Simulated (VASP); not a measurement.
# TePb (Fm-3m) in VASP: single point with LDA

Aim: the single point of TePb with LDA.

Everything below comes from runs of VASP 6.6.1. Logs are shortened: lines on timing, memory, paths and dates and some standing lists are left out, and cuts for length are marked.

### Step 1. The cell of the first run

It takes space group Fm-3m (No. 225, cubic). Conventional cell: a = 6.494 Å, b = 6.494 Å, c = 6.494 Å, α = 90.00°, β = 90.00°, γ = 90.00°. Around Te (site symmetry m-3m) lie 6 Pb at 3.25 Å. Around Pb (site symmetry m-3m) lie 6 Te at 3.25 Å.

### Step 2. Single point, LDA (strain hydro of +0.005)

Input file INCAR:

```
PREC     = Accurate       # precision mode
ENCUT    = 520            # plane-wave cutoff, eV
EDIFF    = 1E-6           # SCF threshold, eV
ISMEAR   = 0              # smearing method
SIGMA    = 0.01           # smearing width, eV
LREAL    = False          # projectors in reciprocal space
LASPH    = True           # aspherical terms in the spheres
NELM     = 60             # most SCF steps
ALGO     = Normal         # electronic algorithm
ISIF     = 2              # what is computed and relaxed
LWAVE    = False          # write WAVECAR
LCHARG   = True           # write CHGCAR
LELF     = True           # ELF
LVHAR    = True         
NBANDS   = 17             # bands
```

Input file KPOINTS:

```
Automatic mesh
0
Gamma
  6 6 6
```

Input file POSCAR:

```
TePb
1.0
    0.0000000000      3.2471550000      3.2471550000
    3.2471550000      0.0000000000      3.2471550000
    3.2471550000      3.2471550000      0.0000000000
Te Pb
1 1
Direct
    0.5000000000      0.5000000000      0.5000000000
    0.0000000000      0.0000000000      0.0000000000
```

Potentials or basis: VASP PAW LDA potentials, release 64 (Te, Pb_d).

Launch:

```bash
cat potpaw_LDA.64/Te/POTCAR potpaw_LDA.64/Pb_d/POTCAR > POTCAR
mpirun -np 1 vasp_std > vasp.out
```

OUTCAR:

```text
PREC = Accurate
   ENCUT = 520
   EDIFF = 1E-6
   ISMEAR = 0
   LREAL = False
   LASPH = True
   NELM = 60
   ISIF = 2

 ion  position               nearest neighbor table
   1  0.500  0.500  0.500-   2 3.25   2 3.25   2 3.25   2 3.25   2 3.25   2 3.25
   2  0.000  0.000  0.000-   1 3.25   1 3.25   1 3.25   1 3.25   1 3.25   1 3.25

  LATTYP: Found a face centered cubic cell.
 ALAT       =     6.4943100000

  Lattice vectors:

 A1 = (   0.0000000000,   3.2471550000,   3.2471550000)
 A2 = (   3.2471550000,   0.0000000000,   3.2471550000)
 A3 = (   3.2471550000,   3.2471550000,   0.0000000000)

Analysis of symmetry for initial positions (statically):
=====================================================================
 Subroutine PRICEL returns:
 Original cell was already a primitive cell.

 Routine SETGRP: Setting up the symmetry group for a
 face centered cubic supercell.

 Subroutine GETGRP returns: Found 48 space group operations
 (whereof 48 operations were pure point group operations)
 out of a pool of 48 trial point group operations.

The static configuration has the point symmetry O_h .

Analysis of symmetry for dynamics (positions and initial velocities):
=====================================================================
 Subroutine PRICEL returns:
 Original cell was already a primitive cell.

 Routine SETGRP: Setting up the symmetry group for a
 face centered cubic supercell.

 Subroutine GETGRP returns: Found 48 space group operations
 (whereof 48 operations were pure point group operations)
 out of a pool of 48 trial point group operations.

The dynamic configuration has the point symmetry O_h .

 Subroutine INISYM returns: Found 48 space group operations
 (whereof 48 operations are pure point group operations),
 and found     1 'primitive' translations

----------------------------------------------------------------------------------------

                                     Primitive cell

  volume of cell :      68.4761

  direct lattice vectors                    reciprocal lattice vectors
     0.000000000  3.247155000  3.247155000    -0.153980946  0.153980946  0.153980946
     3.247155000  0.000000000  3.247155000     0.153980946 -0.153980946  0.153980946
     3.247155000  3.247155000  0.000000000     0.153980946  0.153980946 -0.153980946

  length of vectors
     4.592170640  4.592170640  4.592170640     0.266702823  0.266702823  0.266702823

  position of ions in fractional coordinates (direct lattice)
     0.500000000  0.500000000  0.500000000
     0.000000000  0.000000000  0.000000000

  ion indices of the primitive-cell ions
   primitive index   ion index
                 1           1
                 2           2

----------------------------------------------------------------------------------------

 KPOINTS: Automatic mesh

Automatic generation of k-mesh.
 Grid dimensions read from file:
 generate k-points for:    6    6    6

 Generating k-lattice:

  Cartesian coordinates                     Fractional coordinates (reciprocal lattice)
    -0.025663491  0.025663491  0.025663491     0.166666667  0.000000000  0.000000000
     0.025663491 -0.025663491  0.025663491     0.000000000  0.166666667  0.000000000
     0.025663491  0.025663491 -0.025663491     0.000000000  0.000000000  0.166666667

  Length of vectors
     0.044450470  0.044450470  0.044450470

  Shift w.r.t. Gamma in fractional coordinates (k-lattice)
     0.000000000  0.000000000  0.000000000

 Subroutine IBZKPT returns following result:
 ===========================================

 Found     16 irreducible k-points:

 Following reciprocal coordinates:
            Coordinates               Weight
  0.000000  0.000000  0.000000      1.000000
  0.166667  0.000000  0.000000      8.000000
  0.333333  0.000000  0.000000      8.000000
  0.500000  0.000000  0.000000      4.000000
  0.166667  0.166667  0.000000      6.000000
  0.333333  0.166667  0.000000     24.000000
[... 8 lines left out ...]
 -0.333333  0.333333  0.166667     24.000000
 -0.333333  0.500000  0.166667     12.000000
   k-points           NKPTS =     16   k-points in BZ     NKDIM =     16   number of bands    NBANDS=     17
   number of dos      NEDOS =    301   number of ions     NIONS =      2
   total plane-waves  NPLWV =  46656
   dimension x,y,z NGX =    36 NGY =   36 NGZ =   36
   dimension x,y,z NGXF=    72 NGYF=   72 NGZF=   72
   ions per type =               1   1
   NGX,Y,Z   is equivalent  to a cutoff of  13.03, 13.03, 13.03 a.u.
   NGXF,Y,Z  is equivalent  to a cutoff of  26.07, 26.07, 26.07 a.u.
 SYSTEM =  unknown system
   PREC   = accura    normal or accurate (medium, high low for compatibility)
   ISTART =      0    job   : 0-new  1-cont  2-samecut
   ICHARG =      2    charge: 1-file 2-atom 10-const
   ISPIN  =      1    spin polarized calculation?
   LNONCOLLINEAR =      F non collinear calculations
   LSORBIT =      F    spin-orbit coupling
   LASPH  =      T    aspherical Exc in radial PAW
   ENCUT  =  520.0 eV  38.22 Ry    6.18 a.u.   8.54  8.54  8.54*2*pi/ulx,y,z
   NELM   =     60;   NELMIN=  2; NELMDL= -5     # of ELM steps
   EDIFF  = 0.1E-05   stopping-criterion for ELM
   LREAL  =      F    real-space projection
   EDIFFG = 0.1E-04   stopping-criterion for IOM
   NSW    =      0    number of steps for IOM
   IBRION =     -1    ionic relax: 0-MD 1-quasi-New 2-CG
   NFREE  =      0    steps in history (QN), initial steepest desc. (CG)
   ISIF   =      2    stress and relaxation
   ISYM   =      2    0-nonsym 1-usesym 2-fastsym
   POTIM  = 0.5000    time-step for ionic-motion
   TEBEG  =    0.0;   TEEND  =   0.0 temperature during run
   PSTRESS=    0.0 pullay stress
   NELECT =      20.0000    total number of electrons
   NUPDOWN=      -1.0000    fix difference up-down
   EMIN   =  10.00;   EMAX   =-10.00  energy-range for DOS
   EFERMI =   0.00;   METHOD = LEGACY
   ISMEAR =     0;   SIGMA  =   0.01  broadening in eV -4-tet -1-fermi 0-gaus
   EFERMI_NEDOS =   21; number of points for ismear=-14 and -15
   IALGO  =     38    algorithm
   IMIX   =      4    mixing-type and parameters
     AMIX     =   0.40;   BMIX     =  1.00
     AMIX_MAG =   1.60;   BMIX_MAG =  1.00
  volume/ion in A,a.u.               =      34.24       231.05
  Fermi-wavevector in a.u.,A,eV,Ry     =   1.086188  2.052598 16.052224  1.179805
  Thomas-Fermi vector in A             =   2.222319
   LORBIT       =      0    0 simple, 1 ext, 2 COOP (PROOUT), +10 PAW based schemes
   GGA     = CA    functional components
   LHFCALC =     F    Hartree Fock is set to
   AEXX    =    0.0000 exact exchange contribution
   IVDW    =     0    specifies the selected vdW correction
   LEPSILON=     F    determine dielectric tensor
   LRPA    =     F    only Hartree local field effects (RPA)
 non-spin polarized calculation
 Gauss-broadening in eV      SIGMA  =   0.01
  energy-cutoff  :      520.00
  volume of cell :       68.48
 maximum number of plane-waves:      1868
 NGX is ok and might be reduce to    36
   NGX = 17   NGY = 17   NGZ = 17

 number of electron      20.0000003 magnetization

 Free energy of the ion-electron system (eV)
  ---------------------------------------------------
  ext. energy  EPLUGINS =         0.00000000
  ---------------------------------------------------
  free energy    TOTEN  =        -8.75166295 eV

  energy without entropy =       -8.75166295  energy(sigma->0) =       -8.75166295

 E-fermi :   5.2634     XC(G=0):  -9.5096

 val. band max:        5.2149608057   @ k =   0.5000   0.0000   0.0000
 cond. band min:       5.8805793617   @ k =   0.5000   0.0000   0.0000
 fundamental gap:      0.6656185560
 Fermi energy:         5.2633976411

 k-point     1 :       0.0000    0.0000    0.0000
  band No.  band energies     occupation
      1     -11.4242      2.00000
      2     -11.4242      2.00000
      3     -11.4116      2.00000
      4     -11.4116      2.00000
      5     -11.4116      2.00000
      6      -6.7115      2.00000
[... 9 lines left out ...]
     16      11.0341      0.00000
     17      12.5433      0.00000

 k-point     2 :       0.1667    0.0000    0.0000
  band No.  band energies     occupation
      1     -11.4272      2.00000
      2     -11.4272      2.00000
      3     -11.4109      2.00000
      4     -11.4080      2.00000
      5     -11.4080      2.00000
      6      -6.4804      2.00000
[... 9 lines left out ...]
     16      11.5324      0.00000
     17      14.1188      0.00000

 k-point     3 :       0.3333    0.0000    0.0000
  band No.  band energies     occupation
      1     -11.4343      2.00000
      2     -11.4343      2.00000
      3     -11.4097      2.00000
      4     -11.3996      2.00000
      5     -11.3996      2.00000
      6      -5.8512      2.00000
[... 9 lines left out ...]
     16      12.8733      0.00000
     17      16.0453      0.00000

 k-point     4 :       0.5000    0.0000    0.0000
  band No.  band energies     occupation
      1     -11.4380      2.00000
      2     -11.4380      2.00000
      3     -11.4092      2.00000
      4     -11.3952      2.00000
      5     -11.3952      2.00000
      6      -5.3166      2.00000
[... 9 lines left out ...]
     16      14.4472      0.00000
     17      14.4472      0.00000
[... 183 lines left out ...]
      1     -11.4555      2.00000
      2     -11.4257      2.00000
      3     -11.4114      2.00000
      4     -11.3969      2.00000
      5     -11.3934      2.00000
      6      -5.3997      2.00000
[... 9 lines left out ...]
     16      14.2458      0.00000
     17      14.7250      0.00000

 k-point    15 :      -0.3333    0.3333    0.1667
  band No.  band energies     occupation
      1     -11.4584      2.00000
      2     -11.4284      2.00000
      3     -11.4047      2.00000
      4     -11.4024      2.00000
      5     -11.3899      2.00000
      6      -5.0353      2.00000
[... 9 lines left out ...]
     16      15.4366      0.00000
     17      15.5869      0.00000

 k-point    16 :      -0.3333    0.5000    0.1667
  band No.  band energies     occupation
      1     -11.4707      2.00000
      2     -11.4217      2.00000
      3     -11.4129      2.00000
      4     -11.3956      2.00000
      5     -11.3866      2.00000
      6      -4.9734      2.00000
[... 9 lines left out ...]
     16      15.8529      0.00000
     17      16.7332      0.00000

------------------------ aborting loop because EDIFF is reached ----------------------------------------

  FORCE on cell =-STRESS in cart. coord.  units (eV):
  Direction    XX          YY          ZZ          XY          YZ          ZX
  --------------------------------------------------------------------------------------
  -------------------------------------------------------------------------------------
  Total       -0.9593248     -0.9593248     -0.9593248      0.0000000      0.0000000     -0.0000000
  in kB      -22.4459101    -22.4459101    -22.4459101      0.0000000      0.0000000     -0.0000000
  external PRESSURE =     -22.4459101 kB  Pullay stress =       0.0000000 kB

 VOLUME and BASIS-vectors are now :
 -----------------------------------------------------------------------------
  energy-cutoff  :      520.00
  volume of cell :       68.48
      direct lattice vectors                 reciprocal lattice vectors
     0.000000000  3.247155000  3.247155000    -0.153980946  0.153980946  0.153980946
     3.247155000  0.000000000  3.247155000     0.153980946 -0.153980946  0.153980946
     3.247155000  3.247155000  0.000000000     0.153980946  0.153980946 -0.153980946

 POSITION                                       TOTAL-FORCE (eV/Angst)
 -----------------------------------------------------------------------------------
      3.24715      3.24715      3.24715         0.000000     -0.000000      0.000000
      0.00000      0.00000      0.00000         0.000000      0.000000     -0.000000
 -----------------------------------------------------------------------------------
    total drift:                               -0.000000      0.000000      0.000000

  FREE ENERGIE OF THE ION-ELECTRON SYSTEM (eV)
  ---------------------------------------------------
  free  energy   TOTEN  =        -8.7516629545 eV

  energy  without entropy=       -8.7516629545  energy(sigma->0) =       -8.75166295
```

Run time: 15 s. Hardware: 1 thread of Intel Xeon Platinum 8488C (Sapphire Rapids), shared host; peak memory 0.18 GiB.

What came out:

* Free energy: -8.7517 eV
* Pressure: -2.2 GPa
* Band gap on the k mesh: 0.67 eV, direct

Caveat: spin-orbit coupling is left out, which as a rule narrows the gap of such compounds by several tenths of an eV.
